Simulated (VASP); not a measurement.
# Cu3Pt (Pm-3m) in VASP: a series of runs

Runs on Cu3Pt. Level: r2SCAN. Tasks: single point.

All numbers are computed with VASP 6.6.1; they aren't measurements. Logs are shortened: lines on timing, memory, paths and dates and some standing lists are left out, and cuts for length are marked.

## Step 1: The cell of the first run

It takes space group Pm-3m (No. 221, cubic). The conventional cell has a = 3.684 Å, b = 3.684 Å, c = 3.684 Å, α = 90.00°, β = 90.00°, γ = 90.00°. Within 3.4 Å of Cu (site symmetry 4/mmm) lie 8 Cu at 2.60 Å and 4 Pt at 2.60 Å. Within 3.4 Å of Pt (site symmetry m-3m) lie 12 Cu at 2.60 Å.

## Step 2: Single point, r2SCAN

The input, POSCAR:

```
Cu3Pt
1.0
    3.6836389799      0.0000000000      0.0000000000
    0.0000000000      3.6836389799      0.0000000000
    0.0000000000      0.0000000000      3.6836389799
Cu Pt
3 1
Direct
    0.0000000000      0.5000000000      0.5000000000
    0.5000000000      0.0000000000      0.5000000000
    0.5000000000      0.5000000000      0.0000000000
    0.0000000000      0.0000000000      0.0000000000
```

The input, INCAR.step1:

```
SYSTEM = Cu3Pt
PREC = Accurate
ENCUT = 520
ISMEAR = 0
SIGMA = 0.1
LREAL = .False.
LASPH = .True.
NELM = 60
NBANDS = 30
GGA = PE
ALGO = Normal
EDIFF = 1E-4
LWAVE = .True.
LCHARG = .False.
```

The input, INCAR.step2:

```
SYSTEM = Cu3Pt
PREC = Accurate
ENCUT = 520
EDIFF = 1E-6
ISMEAR = 0
SIGMA = 0.1
LREAL = .False.
LASPH = .True.
NELM = 60
ALGO = Normal
ISIF = 2
LWAVE = .False.
LCHARG = .True.
METAGGA = R2SCAN
LMIXTAU = .True.
LELF = .True.
LVHAR = .True.
NBANDS = 30
ISTART = 1
```

The input, KPOINTS:

```
Automatic mesh
0
Gamma
  12 12 12
  0 0 0
```

Potentials or basis: VASP PAW PBE potentials, release 64 (Cu, Pt).

On the command line:

```console
$ cat potpaw_PBE.64/Cu/POTCAR potpaw_PBE.64/Pt/POTCAR > POTCAR
$ cp INCAR.step1 INCAR
$ mpirun -np 1 vasp_std > vasp.out
$ cp INCAR.step2 INCAR
$ mpirun -np 1 vasp_std > vasp.out
```

OUTCAR:

```text
SYSTEM = Cu3Pt
   PREC = Accurate
   ENCUT = 520
   EDIFF = 1E-6
   ISMEAR = 0
   LREAL = .False.
   LASPH = .True.
   NELM = 60
   ISIF = 2
   METAGGA = R2SCAN
   ISTART = 1

 ion  position               nearest neighbor table
   1  0.000  0.500  0.500-   2 2.60   3 2.60   4 2.60   3 2.60   4 2.60   2 2.60   4 2.60   4 2.60
                             2 2.60   3 2.60   3 2.60   2 2.60
   2  0.500  0.000  0.500-   1 2.60   3 2.60   4 2.60   3 2.60   4 2.60   1 2.60   3 2.60   3 2.60
                             1 2.60   4 2.60   4 2.60   1 2.60
   3  0.500  0.500  0.000-   1 2.60   2 2.60   4 2.60   1 2.60   2 2.60   2 2.60   4 2.60   2 2.60
                             1 2.60   4 2.60   1 2.60   4 2.60
   4  0.000  0.000  0.000-   1 2.60   2 2.60   3 2.60   1 2.60   2 2.60   1 2.60   3 2.60   1 2.60
                             2 2.60   3 2.60   2 2.60   3 2.60

  LATTYP: Found a simple cubic cell.
 ALAT       =     3.6836389799

  Lattice vectors:

 A1 = (   3.6836389799,   0.0000000000,   0.0000000000)
 A2 = (   0.0000000000,   3.6836389799,   0.0000000000)
 A3 = (   0.0000000000,   0.0000000000,   3.6836389799)

Analysis of symmetry for initial positions (statically):
=====================================================================
 Subroutine PRICEL returns:
 Original cell was already a primitive cell.

 Routine SETGRP: Setting up the symmetry group for a
 simple cubic supercell.

 Subroutine GETGRP returns: Found 48 space group operations
 (whereof 48 operations were pure point group operations)
 out of a pool of 48 trial point group operations.

The static configuration has the point symmetry O_h .

Analysis of symmetry for dynamics (positions and initial velocities):
=====================================================================
 Subroutine PRICEL returns:
 Original cell was already a primitive cell.

 Routine SETGRP: Setting up the symmetry group for a
 simple cubic supercell.

 Subroutine GETGRP returns: Found 48 space group operations
 (whereof 48 operations were pure point group operations)
 out of a pool of 48 trial point group operations.

The dynamic configuration has the point symmetry O_h .

 Subroutine INISYM returns: Found 48 space group operations
 (whereof 48 operations are pure point group operations),
 and found     1 'primitive' translations

----------------------------------------------------------------------------------------

                                     Primitive cell

  volume of cell :      49.9840

  direct lattice vectors                    reciprocal lattice vectors
     3.683638980  0.000000000  0.000000000     0.271470686  0.000000000  0.000000000
     0.000000000  3.683638980  0.000000000     0.000000000  0.271470686  0.000000000
     0.000000000  0.000000000  3.683638980     0.000000000  0.000000000  0.271470686

  length of vectors
     3.683638980  3.683638980  3.683638980     0.271470686  0.271470686  0.271470686

  position of ions in fractional coordinates (direct lattice)
     0.000000000  0.500000000  0.500000000
     0.500000000  0.000000000  0.500000000
     0.500000000  0.500000000  0.000000000
     0.000000000  0.000000000  0.000000000

  ion indices of the primitive-cell ions
   primitive index   ion index
                 1           1
                 2           2
                 3           3
                 4           4

----------------------------------------------------------------------------------------

 KPOINTS: Automatic mesh

Automatic generation of k-mesh.
 Grid dimensions read from file:
 generate k-points for:   12   12   12

 Generating k-lattice:

  Cartesian coordinates                     Fractional coordinates (reciprocal lattice)
     0.022622557  0.000000000  0.000000000     0.083333333  0.000000000  0.000000000
     0.000000000  0.022622557  0.000000000     0.000000000  0.083333333  0.000000000
     0.000000000  0.000000000  0.022622557     0.000000000  0.000000000  0.083333333

  Length of vectors
     0.022622557  0.022622557  0.022622557

  Shift w.r.t. Gamma in fractional coordinates (k-lattice)
     0.000000000  0.000000000  0.000000000

 Subroutine IBZKPT returns following result:
 ===========================================

 Found     84 irreducible k-points:

 Following reciprocal coordinates:
            Coordinates               Weight
  0.000000  0.000000  0.000000      1.000000
  0.083333  0.000000  0.000000      6.000000
  0.166667  0.000000  0.000000      6.000000
  0.250000  0.000000  0.000000      6.000000
  0.333333  0.000000  0.000000      6.000000
  0.416667  0.000000  0.000000      6.000000
[... 16 lines left out ...]
  0.333333  0.333333  0.000000     12.000000
  0.416667  0.333333  0.000000     24.000000
 [... further k-points ...]
   k-points           NKPTS =     84   k-points in BZ     NKDIM =     84   number of bands    NBANDS=     30
   number of dos      NEDOS =    301   number of ions     NIONS =      4
   total plane-waves  NPLWV =  21952
   dimension x,y,z NGX =    28 NGY =   28 NGZ =   28
   dimension x,y,z NGXF=    56 NGYF=   56 NGZF=   56
   ions per type =               3   1
   NGX,Y,Z   is equivalent  to a cutoff of  12.64, 12.64, 12.64 a.u.
   NGXF,Y,Z  is equivalent  to a cutoff of  25.27, 25.27, 25.27 a.u.
 SYSTEM =  Cu3Pt
   PREC   = accura    normal or accurate (medium, high low for compatibility)
   ISTART =      1    job   : 0-new  1-cont  2-samecut
   ICHARG =      0    charge: 1-file 2-atom 10-const
   ISPIN  =      1    spin polarized calculation?
   LNONCOLLINEAR =      F non collinear calculations
   LSORBIT =      F    spin-orbit coupling
   LASPH  =      T    aspherical Exc in radial PAW
   ENCUT  =  520.0 eV  38.22 Ry    6.18 a.u.   6.85  6.85  6.85*2*pi/ulx,y,z
   NELM   =     60;   NELMIN=  2; NELMDL=  0     # of ELM steps
   EDIFF  = 0.1E-05   stopping-criterion for ELM
   LREAL  =      F    real-space projection
[... 7 lines left out ...]
   TEBEG  =    0.0;   TEEND  =   0.0 temperature during run
   PSTRESS=    0.0 pullay stress
   NELECT =      43.0000    total number of electrons
   NUPDOWN=      -1.0000    fix difference up-down
   EMIN   =  10.00;   EMAX   =-10.00  energy-range for DOS
   EFERMI =   0.00;   METHOD = LEGACY
   ISMEAR =     0;   SIGMA  =   0.10  broadening in eV -4-tet -1-fermi 0-gaus
   EFERMI_NEDOS =   21; number of points for ismear=-14 and -15
   IALGO  =     38    algorithm
   IMIX   =      4    mixing-type and parameters
     AMIX     =   0.40;   BMIX     =  1.00
     AMIX_MAG =   1.60;   BMIX_MAG =  1.00
  volume/ion in A,a.u.               =      12.50        84.33
  Fermi-wavevector in a.u.,A,eV,Ry     =   1.556995  2.942294 32.983704  2.424234
  Thomas-Fermi vector in A             =   2.660710
   LORBIT       =      0    0 simple, 1 ext, 2 COOP (PROOUT), +10 PAW based schemes
   METAGGA = R2SCAN    functional components
   LHFCALC =     F    Hartree Fock is set to
   AEXX    =    0.0000 exact exchange contribution
   IVDW    =     0    specifies the selected vdW correction
   LEPSILON=     F    determine dielectric tensor
   LRPA    =     F    only Hartree local field effects (RPA)
 non-spin polarized calculation
 Gauss-broadening in eV      SIGMA  =   0.10
  energy-cutoff  :      520.00
  volume of cell :       49.98
 maximum number of plane-waves:      1376
 NGX is ok and might be reduce to    28
   NGX = 13   NGY = 13   NGZ = 13

 number of electron      43.0000102 magnetization

 Free energy of the ion-electron system (eV)
  ---------------------------------------------------
  ext. energy  EPLUGINS =         0.00000000
  ---------------------------------------------------
  free energy    TOTEN  =       -84.63151292 eV

  energy without entropy =      -84.62473870  energy(sigma->0) =      -84.62812581

 E-fermi :   8.2482     XC(G=0): -14.0321

 val. band max:        8.2313776055   @ k =   0.4167   0.2500   0.2500
 cond. band min:       8.2490507878   @ k =   0.4167   0.3333   0.0833
 fundamental gap:      0.0176731822
 Fermi energy:         8.2482044179

 k-point     1 :       0.0000    0.0000    0.0000
  band No.  band energies     occupation
      1      -1.3505      2.00000
      2       2.5318      2.00000
      3       2.5318      2.00000
      4       3.4342      2.00000
      5       3.4342      2.00000
      6       3.4342      2.00000
[... 22 lines left out ...]
     29      20.7387      0.00000
     30      20.7387      0.00000

 k-point     2 :       0.0833    0.0000    0.0000
  band No.  band energies     occupation
      1      -1.2586      2.00000
      2       2.5745      2.00000
      3       2.5763      2.00000
      4       3.4608      2.00000
      5       3.4659      2.00000
      6       3.4659      2.00000
[... 22 lines left out ...]
     29      20.7179      0.00000
     30      20.7179      0.00000

 k-point     3 :       0.1667    0.0000    0.0000
  band No.  band energies     occupation
      1      -0.9868      2.00000
      2       2.6884      2.00000
      3       2.6967      2.00000
      4       3.5383      2.00000
      5       3.5607      2.00000
      6       3.5607      2.00000
[... 22 lines left out ...]
     29      20.3945      0.00000
     30      20.5130      0.00000

 k-point     4 :       0.2500    0.0000    0.0000
  band No.  band energies     occupation
      1      -0.5478      2.00000
      2       2.7889      2.00000
      3       2.8784      2.00000
      4       3.6586      2.00000
      5       3.7170      2.00000
      6       3.7170      2.00000
[... 22 lines left out ...]
     29      20.1330      0.00000
     30      20.3561      0.00000

 k-point     5 :       0.3333    0.0000    0.0000
  band No.  band energies     occupation
      1       0.0309      2.00000
      2       2.7247      2.00000
      3       3.0828      2.00000
      4       3.8053      2.00000
      5       3.9287      2.00000
      6       3.9287      2.00000
[... 22 lines left out ...]
     29      19.2889      0.00000
     30      20.2404      0.00000
[... 526 lines left out ...]
     29      21.8101      0.00000
     30      22.1844      0.00000

 k-point    22 :       0.5000    0.2500    0.0000
  band No.  band energies     occupation
      1       1.8532      2.00000
      2       2.3530      2.00000
      3       3.7577      2.00000
      4       4.0515      2.00000
      5       4.1501      2.00000
      6       4.3233      2.00000
[... 22 lines left out ...]
     29      22.1239      0.00000
     30      22.6604      0.00000

 k-point    23 :       0.3333    0.3333    0.0000
  band No.  band energies     occupation
      1       1.2669      2.00000
      2       3.1156      2.00000
      3       3.6963      2.00000
      4       4.0413      2.00000
      5       4.0421      2.00000
      6       4.2677      2.00000
[... 22 lines left out ...]
     29      20.7261      0.00000
     30      21.3718      0.00000

 k-point    24 :       0.4167    0.3333    0.0000
  band No.  band energies     occupation
      1       1.8447      2.00000
      2       2.8982      2.00000
      3       3.8563      2.00000
      4       4.0752      2.00000
      5       4.1600      2.00000
      6       4.3355      2.00000
[... 22 lines left out ...]
     29      21.2049      0.00000
     30      21.5958      0.00000

 [... further k-points ...]
[... 5 lines left out ...]
  --------------------------------------------------------------------------------------
  -------------------------------------------------------------------------------------
  Total        0.2552370      0.2552370      0.2552370      0.0000000     -0.0000000      0.0000000
  in kB        8.1813119      8.1813119      8.1813119      0.0000000     -0.0000000      0.0000000
  external PRESSURE =       8.1813119 kB  Pullay stress =       0.0000000 kB

 VOLUME and BASIS-vectors are now :
 -----------------------------------------------------------------------------
  energy-cutoff  :      520.00
  volume of cell :       49.98
      direct lattice vectors                 reciprocal lattice vectors
     3.683638980  0.000000000  0.000000000     0.271470686  0.000000000  0.000000000
     0.000000000  3.683638980  0.000000000     0.000000000  0.271470686  0.000000000
     0.000000000  0.000000000  3.683638980     0.000000000  0.000000000  0.271470686

 POSITION                                       TOTAL-FORCE (eV/Angst)
 -----------------------------------------------------------------------------------
      0.00000      1.84182      1.84182         0.000000      0.000000      0.000000
      1.84182      0.00000      1.84182         0.000000      0.000000      0.000000
      1.84182      1.84182      0.00000         0.000000      0.000000      0.000000
      0.00000      0.00000      0.00000         0.000000      0.000000      0.000000
 -----------------------------------------------------------------------------------
    total drift:                                0.000000      0.000000      0.000000

  FREE ENERGIE OF THE ION-ELECTRON SYSTEM (eV)
  ---------------------------------------------------
  free  energy   TOTEN  =       -84.6315129182 eV

  energy  without entropy=      -84.6247387035  energy(sigma->0) =      -84.62812581
```

Wall time 2.6 min (1 thread of Intel Xeon 6975P-C (Granite Rapids), shared host); peak memory 0.24 GiB.

Results:

```
Free energy            : -84.6315 eV
Pressure               : 0.8 GPa
Band gap on the k mesh : zero (an odd number of electrons rules out a gap without spin polarisation)
```

Levels at points of the mesh, in eV from the Fermi level:
```csv
k point,band 18,band 19,band 20,band 21,band 22,band 23,band 24,band 25,band 26,band 27
"(0.00, 0.00, 0.00)",-0.72,-0.09,-0.09,-0.09,2.06,2.06,2.06,7.61,9.63,9.63
"(0.50, 0.00, 0.00)",-1.71,-1.55,-1.27,-1.16,-0.14,7.09,7.09,8.10,8.10,8.44
"(0.50, 0.50, 0.00)",-1.91,-1.58,-1.58,-0.02,-0.02,0.90,1.95,9.65,10.96,10.96
"(0.50, 0.50, 0.50)",-0.82,-0.78,-0.52,-0.52,-0.33,-0.33,-0.33,4.03,5.97,5.97
```

Caveat: the PAW data sets were made with another functional, which shifts forces and pressure a little; spin-orbit coupling is left out, which moves the levels of the heavy elements.

## Step 3: Single point, r2SCAN

This run uses another cell than the first one, of 12.70 Å³/atom.

The input, POSCAR:

```
Cu3Pt
1.0
    3.7039012271      0.0000000000      0.0000000000
    0.0000000000      3.7039012271      0.0000000000
    0.0000000000      0.0000000000      3.7039012271
Cu Pt
3 1
Direct
    0.0000000000      0.5000000000      0.5000000000
    0.5000000000      0.0000000000      0.5000000000
    0.5000000000      0.5000000000      0.0000000000
    0.0000000000      0.0000000000      0.0000000000
```

The input, INCAR.step1:

```
ALGO     = Normal         # electronic algorithm
EDIFF    = 1E-4           # SCF threshold, eV
ENCUT    = 520            # plane-wave cutoff, eV
GGA      = PE             # functional
ISMEAR   = 0              # smearing method
LASPH    = True           # aspherical terms in the spheres
LCHARG   = False          # write CHGCAR
LREAL    = False          # projectors in reciprocal space
LWAVE    = True           # write WAVECAR
NBANDS   = 30             # bands
NELM     = 60             # most SCF steps
PREC     = Accurate       # precision mode
SIGMA    = 0.1            # smearing width, eV
```

The input, INCAR.step2:

```
ALGO     = Normal         # electronic algorithm
EDIFF    = 1E-6           # SCF threshold, eV
ENCUT    = 520            # plane-wave cutoff, eV
ISIF     = 2              # what is computed and relaxed
ISMEAR   = 0              # smearing method
ISTART   = 1            
LASPH    = True           # aspherical terms in the spheres
LCHARG   = False          # write CHGCAR
LMIXTAU  = True         
LREAL    = False          # projectors in reciprocal space
LWAVE    = False          # write WAVECAR
METAGGA  = R2SCAN         # meta-GGA
NBANDS   = 30             # bands
NELM     = 60             # most SCF steps
PREC     = Accurate       # precision mode
SIGMA    = 0.1            # smearing width, eV
```

The input, KPOINTS:

```
k-points
0
Gamma
  12 12 12
```

Potentials or basis: VASP PAW PBE potentials, release 64 (Cu, Pt).

On the command line:

```console
$ cat potpaw_PBE.64/Cu/POTCAR potpaw_PBE.64/Pt/POTCAR > POTCAR
$ cp INCAR.step1 INCAR
$ mpirun -np 1 vasp_std > vasp.out
$ cp INCAR.step2 INCAR
$ mpirun -np 1 vasp_std > vasp.out
```

It took 2.8 min on 1 thread of Intel Xeon 6975P-C (Granite Rapids), shared host; peak memory 0.24 GiB.

Results (log left out):

```yaml
Free_energy: -84.6282 eV
Pressure: -2.2 GPa
Band_gap_on_the_k_mesh: zero (an odd number of electrons rules out a gap without spin polarisation)
```

Levels at points of the mesh, in eV from the Fermi level:
```tsv
k point	band 18	band 19	band 20	band 21	band 22	band 23	band 24	band 25	band 26	band 27
(0.00, 0.00, 0.00)	-0.72	-0.10	-0.10	-0.10	2.08	2.08	2.08	7.50	9.47	9.47
(0.50, 0.00, 0.00)	-1.68	-1.52	-1.25	-1.15	-0.14	7.03	7.03	8.02	8.02	8.33
(0.50, 0.50, 0.00)	-1.87	-1.55	-1.55	-0.03	-0.03	0.88	1.91	9.57	10.86	10.86
(0.50, 0.50, 0.50)	-0.81	-0.72	-0.52	-0.52	-0.28	-0.28	-0.28	3.93	5.85	5.85
```

Caveat: the PAW data sets were made with another functional, which shifts forces and pressure a little; spin-orbit coupling is left out, which moves the levels of the heavy elements.

The gap in the log of VASP goes by the Fermi energy; the results here count the filled bands.